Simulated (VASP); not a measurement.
# MgRh (Pm-3m) in VASP: notebook

MgRh is run at these levels: PBEsol; tasks: relaxation of cell and atoms.

Everything below comes from runs of VASP 6.6.1. Logs are shortened: lines on timing, memory, paths and dates and some standing lists are left out, and cuts for length are marked.

## (1) The cell of the first run

It takes space group Pm-3m (No. 221, cubic). Conventional cell: a = 3.084 Å, b = 3.084 Å, c = 3.084 Å, α = 90.00°, β = 90.00°, γ = 90.00°. Mg (site symmetry m-3m) has 8 Rh at 2.67 Å and 6 Mg at 3.08 Å within 3.5 Å. Within 3.5 Å of Rh (site symmetry m-3m) lie 8 Mg at 2.67 Å and 6 Rh at 3.08 Å.

## (2) Relaxation of cell and atoms, PBEsol, target pressure 7 GPa, at which the enthalpy is minimised

File INCAR:

```
ALGO     = Normal         # electronic algorithm
EDIFF    = 1E-6           # SCF threshold, eV
EDIFFG   = -0.002         # ionic threshold
ENCUT    = 600            # plane-wave cutoff, eV
GGA      = PS             # functional
IBRION   = 2              # ionic algorithm
ISIF     = 3              # what is computed and relaxed
ISMEAR   = -1             # smearing method
LASPH    = T              # aspherical terms in the spheres
LCHARG   = F              # write CHGCAR
LREAL    = F              # projectors in reciprocal space
LWAVE    = F              # write WAVECAR
NELM     = 60             # most SCF steps
NSW      = 100            # ionic steps
PREC     = Accurate       # precision mode
PSTRESS  = 70.0         
SIGMA    = 0.1            # smearing width, eV
```

File KPOINTS:

```
k-points
0
Gamma
  16 16 16
```

File POSCAR:

```
MgRh
1.0
    3.0838921003      0.0000000000      0.0000000000
    0.0000000000      3.0838921003      0.0000000000
    0.0000000000      0.0000000000      3.0838921003
Mg Rh
1 1
Direct
    0.0000000000      0.0000000000      0.0000000000
    0.5000000000      0.5000000000      0.5000000000
```

Potentials or basis: VASP PAW PBE potentials, release 64 (Mg, Rh_pv).

Launch:

```bash
cat potpaw_PBE.64/Mg/POTCAR potpaw_PBE.64/Rh_pv/POTCAR > POTCAR
mpirun -np 1 vasp_std > vasp.out
```

OUTCAR:

```text
EDIFF = 1E-6
   EDIFFG = -0.002
   ENCUT = 600
   GGA = PS
   IBRION = 2
   ISIF = 3
   ISMEAR = -1
   LASPH = T
   LREAL = F
   NELM = 60
   NSW = 100
   PREC = Accurate
   PSTRESS = 70.0

 ion  position               nearest neighbor table
   1  0.000  0.000  0.000-   2 2.67   2 2.67   2 2.67   2 2.67   2 2.67   2 2.67   2 2.67   2 2.67

   2  0.500  0.500  0.500-   1 2.67   1 2.67   1 2.67   1 2.67   1 2.67   1 2.67   1 2.67   1 2.67

  LATTYP: Found a simple cubic cell.
 ALAT       =     3.0838921003

  Lattice vectors:

 A1 = (   3.0838921003,   0.0000000000,   0.0000000000)
 A2 = (   0.0000000000,   3.0838921003,   0.0000000000)
 A3 = (   0.0000000000,   0.0000000000,   3.0838921003)

Analysis of symmetry for initial positions (statically):
=====================================================================
 Subroutine PRICEL returns:
 Original cell was already a primitive cell.

 Routine SETGRP: Setting up the symmetry group for a
 simple cubic supercell.

 Subroutine GETGRP returns: Found 48 space group operations
 (whereof 48 operations were pure point group operations)
 out of a pool of 48 trial point group operations.

The static configuration has the point symmetry O_h .

Analysis of symmetry for dynamics (positions and initial velocities):
=====================================================================
 Subroutine PRICEL returns:
 Original cell was already a primitive cell.

 Routine SETGRP: Setting up the symmetry group for a
 simple cubic supercell.

 Subroutine GETGRP returns: Found 48 space group operations
 (whereof 48 operations were pure point group operations)
 out of a pool of 48 trial point group operations.

The dynamic configuration has the point symmetry O_h .

 Subroutine INISYM returns: Found 48 space group operations
 (whereof 48 operations are pure point group operations),
 and found     1 'primitive' translations

----------------------------------------------------------------------------------------

                                     Primitive cell

  volume of cell :      29.3290

  direct lattice vectors                    reciprocal lattice vectors
     3.083892100  0.000000000  0.000000000     0.324265560  0.000000000  0.000000000
     0.000000000  3.083892100  0.000000000     0.000000000  0.324265560  0.000000000
     0.000000000  0.000000000  3.083892100     0.000000000  0.000000000  0.324265560

  length of vectors
     3.083892100  3.083892100  3.083892100     0.324265560  0.324265560  0.324265560

  position of ions in fractional coordinates (direct lattice)
     0.000000000  0.000000000  0.000000000
     0.500000000  0.500000000  0.500000000

  ion indices of the primitive-cell ions
   primitive index   ion index
                 1           1
                 2           2

----------------------------------------------------------------------------------------

 KPOINTS: k-points

Automatic generation of k-mesh.
 Grid dimensions read from file:
 generate k-points for:   16   16   16

 Generating k-lattice:

  Cartesian coordinates                     Fractional coordinates (reciprocal lattice)
     0.020266598  0.000000000  0.000000000     0.062500000  0.000000000  0.000000000
     0.000000000  0.020266598  0.000000000     0.000000000  0.062500000  0.000000000
     0.000000000  0.000000000  0.020266598     0.000000000  0.000000000  0.062500000

  Length of vectors
     0.020266598  0.020266598  0.020266598

  Shift w.r.t. Gamma in fractional coordinates (k-lattice)
     0.000000000  0.000000000  0.000000000

 Subroutine IBZKPT returns following result:
 ===========================================

 Found    165 irreducible k-points:

 Following reciprocal coordinates:
            Coordinates               Weight
  0.000000  0.000000  0.000000      1.000000
  0.062500  0.000000  0.000000      6.000000
  0.125000  0.000000  0.000000      6.000000
  0.187500  0.000000  0.000000      6.000000
  0.250000  0.000000  0.000000      6.000000
  0.312500  0.000000  0.000000      6.000000
[... 16 lines left out ...]
  0.437500  0.125000  0.000000     24.000000
  0.500000  0.125000  0.000000     12.000000
 [... further k-points ...]
   k-points           NKPTS =    165   k-points in BZ     NKDIM =    165   number of bands    NBANDS=     12
   number of dos      NEDOS =    301   number of ions     NIONS =      2
   total plane-waves  NPLWV =  21952
   dimension x,y,z NGX =    28 NGY =   28 NGZ =   28
   dimension x,y,z NGXF=    56 NGYF=   56 NGZF=   56
   ions per type =               1   1
   NGX,Y,Z   is equivalent  to a cutoff of  15.09, 15.09, 15.09 a.u.
   NGXF,Y,Z  is equivalent  to a cutoff of  30.19, 30.19, 30.19 a.u.
 SYSTEM =  unknown system
   PREC   = accura    normal or accurate (medium, high low for compatibility)
   ISTART =      0    job   : 0-new  1-cont  2-samecut
   ICHARG =      2    charge: 1-file 2-atom 10-const
   ISPIN  =      1    spin polarized calculation?
   LNONCOLLINEAR =      F non collinear calculations
   LSORBIT =      F    spin-orbit coupling
   LASPH  =      T    aspherical Exc in radial PAW
   ENCUT  =  600.0 eV  44.10 Ry    6.64 a.u.   6.16  6.16  6.16*2*pi/ulx,y,z
   NELM   =     60;   NELMIN=  2; NELMDL= -5     # of ELM steps
   EDIFF  = 0.1E-05   stopping-criterion for ELM
   LREAL  =      F    real-space projection
   EDIFFG = -.2E-02   stopping-criterion for IOM
   NSW    =    100    number of steps for IOM
   IBRION =      2    ionic relax: 0-MD 1-quasi-New 2-CG
   NFREE  =      1    steps in history (QN), initial steepest desc. (CG)
   ISIF   =      3    stress and relaxation
   ISYM   =      2    0-nonsym 1-usesym 2-fastsym
   POTIM  = 0.5000    time-step for ionic-motion
   TEBEG  =    0.0;   TEEND  =   0.0 temperature during run
   PSTRESS=   70.0 pullay stress
   NELECT =      17.0000    total number of electrons
   NUPDOWN=      -1.0000    fix difference up-down
   EMIN   =  10.00;   EMAX   =-10.00  energy-range for DOS
   EFERMI =   0.00;   METHOD = LEGACY
   ISMEAR =    -1;   SIGMA  =   0.10  broadening in eV -4-tet -1-fermi 0-gaus
   EFERMI_NEDOS =   21; number of points for ismear=-14 and -15
   IALGO  =     38    algorithm
   IMIX   =      4    mixing-type and parameters
     AMIX     =   0.40;   BMIX     =  1.00
     AMIX_MAG =   1.60;   BMIX_MAG =  1.00
  volume/ion in A,a.u.               =      14.66        98.96
  Fermi-wavevector in a.u.,A,eV,Ry     =   1.364977  2.579432 25.349857  1.863162
  Thomas-Fermi vector in A             =   2.491246
   LORBIT       =      0    0 simple, 1 ext, 2 COOP (PROOUT), +10 PAW based schemes
   GGA     = PS    functional components
   LHFCALC =     F    Hartree Fock is set to
   AEXX    =    0.0000 exact exchange contribution
   IVDW    =     0    specifies the selected vdW correction
   LEPSILON=     F    determine dielectric tensor
   LRPA    =     F    only Hartree local field effects (RPA)
 conjugate gradient relaxation of ions
 non-spin polarized calculation
  energy-cutoff  :      600.00
  volume of cell :       29.33
 maximum number of plane-waves:       996
 NGX is ok and might be reduce to    28
   NGX = 13   NGY = 13   NGZ = 13

--------------------------------------- Ionic step        1  -------------------------------------------

 number of electron      17.0000003 magnetization

 Free energy of the ion-electron system (eV)
  ---------------------------------------------------
  ext. energy  EPLUGINS =         0.00000000
  ---------------------------------------------------
  free energy    TOTEN  =       -10.65388596 eV

  energy without entropy =      -10.60849091  energy(sigma->0) =      -10.63118843

------------------------ aborting loop because EDIFF is reached ----------------------------------------

  FORCE on cell =-STRESS in cart. coord.  units (eV):
  Direction    XX          YY          ZZ          XY          YZ          ZX
  --------------------------------------------------------------------------------------
  -------------------------------------------------------------------------------------
  Total        0.0089082      0.0089082      0.0089082     -0.0000000     -0.0000000      0.0000000
  in kB        0.4866323      0.4866323      0.4866323     -0.0000000     -0.0000000      0.0000000
  external PRESSURE =     -69.5133677 kB  Pullay stress =      70.0000000 kB
[... 251 lines left out ...]
  enthalpy is  TOTEN    =        -9.4037987640 eV   P V=        1.2209535802

--------------------------------------- Ionic step        8  -------------------------------------------

 number of electron      17.0000001 magnetization

 Free energy of the ion-electron system (eV)
  ---------------------------------------------------
  ext. energy  EPLUGINS =         0.00000000
  ---------------------------------------------------
  free energy    TOTEN  =       -10.62461965 eV

  energy without entropy =      -10.58190448  energy(sigma->0) =      -10.60326207

 E-fermi :   7.3107     XC(G=0): -12.1437

 val. band max:        7.2969537255   @ k =   0.4375   0.3750   0.3125
 cond. band min:       7.3154601382   @ k =   0.5000   0.4375   0.3750
 fundamental gap:      0.0185064127
 Fermi energy:         7.3106575370

 k-point     1 :       0.0000    0.0000    0.0000
  band No.  band energies     occupation
      1     -37.8882      2.00000
      2     -37.8882      2.00000
      3     -37.8882      2.00000
      4      -0.0213      2.00000
      5       4.0887      2.00000
      6       4.0887      2.00000
      7       7.0917      1.79855
      8       7.0917      1.79855
      9       7.0917      1.79855
     10      15.9800      0.00000
     11      15.9800      0.00000
     12      15.9800      0.00000
[... 331 lines left out ...]
 k-point    24 :       0.5000    0.1250    0.0000
  band No.  band energies     occupation
      1     -38.0052      2.00000
      2     -37.8959      2.00000
      3     -37.8776      2.00000
      4       3.1712      2.00000
      5       4.2741      2.00000
      6       4.7914      2.00000
      7       5.9683      2.00000
      8       6.3359      1.99988
      9       7.0570      1.85337
     10       9.1730      0.00000
     11      16.6270      0.00000
     12      17.9087      0.00000

 [... further k-points ...]

------------------------ aborting loop because EDIFF is reached ----------------------------------------

  FORCE on cell =-STRESS in cart. coord.  units (eV):
  Direction    XX          YY          ZZ          XY          YZ          ZX
  --------------------------------------------------------------------------------------
  -------------------------------------------------------------------------------------
  Total        1.2230771      1.2230771      1.2230771      0.0000000      0.0000000     -0.0000000
  in kB       70.1293655     70.1293655     70.1293655      0.0000000      0.0000000     -0.0000000
  external PRESSURE =       0.1293655 kB  Pullay stress =      70.0000000 kB
[... 17 lines left out ...]
  FREE ENERGIE OF THE ION-ELECTRON SYSTEM (eV)
  ---------------------------------------------------
  free  energy   TOTEN  =       -10.6246196531 eV

  energy  without entropy=      -10.5819044828  energy(sigma->0) =      -10.60326207

  enthalpy is  TOTEN    =        -9.4037986948 eV   P V=        1.2208209583

 reached required accuracy - stopping structural energy minimisation
```

Run time: 94 s. Hardware: 1 thread of Intel Xeon 6975P-C (Granite Rapids), shared host; peak memory 0.23 GiB.

Results:

- Free energy: -10.6246 eV
- Relaxed volume: 13.97 Å³/atom
- Relaxed cell: a = 3.035 Å, b = 3.035 Å, c = 3.035 Å, α = 90.00°, β = 90.00°, γ = 90.00°
- Space group after relaxing (to 0.05 Å): Pm-3m (No. 221)
- Energy change on relaxing (the enthalpy is what falls): +14.6 meV/atom
- Ionic steps: 8
- Pressure after relaxing: 7.0 GPa

Step by step:
```tsv
step	energy change (eV)	largest force (eV/Å)	pressure (GPa)	volume (Å³)
1	0.0000	0.0000	0.05	29.33
2	0.1125	0.0000	14.95	26.71
3	0.0287	0.0000	6.92	27.96
4	0.0299	0.0000	7.04	27.93
5	0.0293	0.0000	7.03	27.94
6	0.0281	0.0000	6.87	27.97
7	0.0291	0.0000	6.95	27.95
8	0.0293	0.0000	7.01	27.94
```

Final structure:
```yaml
crystal:
  lattice:
    - [3.03451, 0.00000, 0.00000]
    - [0.00000, 3.03451, 0.00000]
    - [0.00000, 0.00000, 3.03451]
  atoms:
    - { symbol: Mg, position: [0.00000, 0.00000, 0.00000] }
    - { symbol: Rh, position: [0.50000, 0.50000, 0.50000] }
```

Levels at points of the mesh, in eV from the Fermi level:
```
           k point  band 5  band 6  band 7  band 8  band 9  band 10  band 11  band 12
(0.00, 0.00, 0.00)   -3.22   -3.22   -0.22   -0.22   -0.22     8.67     8.67     8.67
(0.50, 0.00, 0.00)   -2.69   -2.67   -1.36   -1.36   -0.06     1.87     9.30    12.10
(0.50, 0.50, 0.00)   -2.79   -1.21   -1.21    0.69    0.69     0.75     4.88     7.94
(0.50, 0.50, 0.50)   -3.40   -3.40    0.81    0.81    4.68     4.68     4.68     8.00
```

Caveat: the cell is relaxed towards a set pressure, so the enthalpy falls and the energy may rise; the PAW data sets were made with another functional, which shifts forces and pressure a little.

## (3) Relaxation of cell and atoms, PBEsol, target pressure 10 GPa, at which the enthalpy is minimised

File INCAR:

```
SYSTEM = MgRh
  PREC = Accurate
  ENCUT = 600
  EDIFF = 1E-7
  ISMEAR = -1
  SIGMA = 0.1
  LREAL = .False.
  LASPH = .True.
  NELM = 80
  ALGO = Normal
  ISIF = 3
  LWAVE = .False.
  LCHARG = .False.
  GGA = PS
  IBRION = 2
  NSW = 100
  EDIFFG = -0.002
  PSTRESS = 100.0
```

File KPOINTS:

```
regular mesh
0
Gamma
  16 16 16
  0 0 0
```

POSCAR is that of step 2.

Potentials or basis: VASP PAW PBE potentials, release 64 (Mg, Rh_pv).

Launch:

```bash
cat potpaw_PBE.64/Mg/POTCAR potpaw_PBE.64/Rh_pv/POTCAR > POTCAR
mpirun -np 1 vasp_std > vasp.out
```

Wall time 90 s (1 thread of Intel Xeon 6975P-C (Granite Rapids), shared host); peak memory 0.23 GiB.

Results (log left out):

| Item | Value |
| --- | --- |
| Free energy | -10.5982 eV |
| Relaxed volume | 13.72 Å³/atom |
| Relaxed cell | a = 3.016 Å, b = 3.016 Å, c = 3.016 Å, α = 90.00°, β = 90.00°, γ = 90.00° |
| Space group after relaxing (to 0.05 Å) | Pm-3m (No. 221) |
| Energy change on relaxing (the enthalpy is what falls) | +27.8 meV/atom |
| Ionic steps | 6 |
| Pressure after relaxing | 10.0 GPa |

Step by step:
```
step  energy change (eV)  largest force (eV/Å)  pressure (GPa)  volume (Å³)
   1              0.0000                0.0000            0.05        29.33
   2              0.2412                0.0000           23.60        25.63
   3              0.0542                0.0000            9.86        27.47
   4              0.0565                0.0000           10.10        27.43
   5              0.0547                0.0000            9.90        27.46
   6              0.0557                0.0000           10.01        27.44
```

Final structure:
```xyz
2
Lattice="3.0164 0.0000 0.0000 0.0000 3.0164 0.0000 0.0000 0.0000 3.0164" Properties=species:S:1:pos:R:3 pbc="T T T"
Mg    0.0000    0.0000    3.0164
Rh    1.5082    1.5082    1.5082
```

Levels at points of the mesh, in eV from the Fermi level:
```
           k point  band 5  band 6  band 7  band 8  band 9  band 10  band 11  band 12
(0.00, 0.00, 0.00)   -3.31   -3.31   -0.22   -0.22   -0.22     8.78     8.78     8.78
(0.50, 0.00, 0.00)   -2.75   -2.71   -1.40   -1.40   -0.06     1.93     9.31    12.21
(0.50, 0.50, 0.00)   -2.86   -1.24   -1.24    0.69    0.69     0.77     4.99     8.11
(0.50, 0.50, 0.50)   -3.48   -3.48    0.84    0.84    4.72     4.72     4.72     8.14
```

Caveat: the cell is relaxed towards a set pressure, so the enthalpy falls and the energy may rise; the PAW data sets were made with another functional, which shifts forces and pressure a little.

## (4) Relaxation of cell and atoms, PBEsol, target pressure 15 GPa, at which the enthalpy is minimised

File INCAR:

```
PREC = Accurate
ENCUT = 600
EDIFF = 1E-6
ISMEAR = -1
SIGMA = 0.1
LREAL = False
LASPH = True
NELM = 60
ALGO = Normal
ISIF = 3
LWAVE = False
LCHARG = False
GGA = PS
IBRION = 2
NSW = 100
EDIFFG = -0.002
PSTRESS = 150.0
```

File KPOINTS:

```
Automatic mesh
0
Gamma
  16 16 16
```

POSCAR is that of step 3.

Launch:

```bash
cat potpaw_PBE.64/Mg/POTCAR potpaw_PBE.64/Rh_pv/POTCAR > POTCAR
mpirun -np 1 vasp_std > vasp.out
```

Run time: 96 s. Hardware: 1 thread of Intel Xeon 6975P-C (Granite Rapids), shared host; peak memory 0.24 GiB.

Results (log left out):

| Quantity | Value |
| --- | --- |
| Free energy | -10.5407 eV |
| Relaxed volume | 13.35 Å³/atom |
| Relaxed cell | a = 2.989 Å, b = 2.989 Å, c = 2.989 Å, α = 90.00°, β = 90.00°, γ = 90.00° |
| Space group after relaxing (to 0.05 Å) | Pm-3m (No. 221) |
| Energy change on relaxing (the enthalpy is what falls) | +56.6 meV/atom |
| Ionic steps | 7 |
| Pressure after relaxing | 15.0 GPa |

The path:
| step | energy change (eV) | largest force (eV/Å) | pressure (GPa) | volume (Å³) |
| --- | --- | --- | --- | --- |
| 1 | 0.0000 | 0.0000 | 0.05 | 29.33 |
| 2 | 0.5910 | 0.0000 | 41.99 | 23.90 |
| 3 | 0.1076 | 0.0000 | 14.55 | 26.76 |
| 4 | 0.1125 | 0.0000 | 14.96 | 26.71 |
| 5 | 0.1173 | 0.0000 | 15.33 | 26.66 |
| 6 | 0.1085 | 0.0000 | 14.62 | 26.75 |
| 7 | 0.1131 | 0.0000 | 15.01 | 26.70 |

Final structure:
```
CELL_PARAMETERS angstrom
2.98898 0.00000 0.00000
0.00000 2.98898 0.00000
0.00000 0.00000 2.98898
ATOMIC_POSITIONS crystal
Mg 0.00000 0.00000 0.00000
Rh 0.50000 0.50000 0.50000
```

Levels at points of the mesh, in eV from the Fermi level:
| k point | band 5 | band 6 | band 7 | band 8 | band 9 | band 10 | band 11 | band 12 |
| --- | --- | --- | --- | --- | --- | --- | --- | --- |
| (0.00, 0.00, 0.00) | -3.45 | -3.45 | -0.23 | -0.23 | -0.23 | 8.95 | 8.95 | 8.95 |
| (0.50, 0.00, 0.00) | -2.86 | -2.74 | -1.45 | -1.45 | -0.05 | 2.02 | 9.33 | 12.38 |
| (0.50, 0.50, 0.00) | -2.97 | -1.29 | -1.29 | 0.70 | 0.70 | 0.81 | 5.16 | 8.37 |
| (0.50, 0.50, 0.50) | -3.60 | -3.60 | 0.89 | 0.89 | 4.78 | 4.78 | 4.78 | 8.36 |

Caveat: the cell is relaxed towards a set pressure, so the enthalpy falls and the energy may rise; the PAW data sets were made with another functional, which shifts forces and pressure a little.

## (5) The runs side by side

| cell | gap on the mesh (eV) | pressure (GPa) |
| --- | --- | --- |
| relaxed to 7 GPa | none | 7.0 |
| relaxed to 10 GPa | none | 10.0 |
| relaxed to 15 GPa | none | 15.0 |

Alike in all rows: task relaxation of cell and atoms; level PBEsol; potentials or basis VASP PAW PBE potentials, release 64 (Mg, Rh_pv); no spin polarisation; k mesh 16 × 16 × 16; cutoff (eV) 600; smearing fermi-dirac 0.1 eV.

Caveats: the cell is relaxed towards a set pressure, so the enthalpy falls and the energy may rise; the PAW data sets were made with another functional, which shifts forces and pressure a little.

Absolute energies hang on the potentials; compare differences alone.
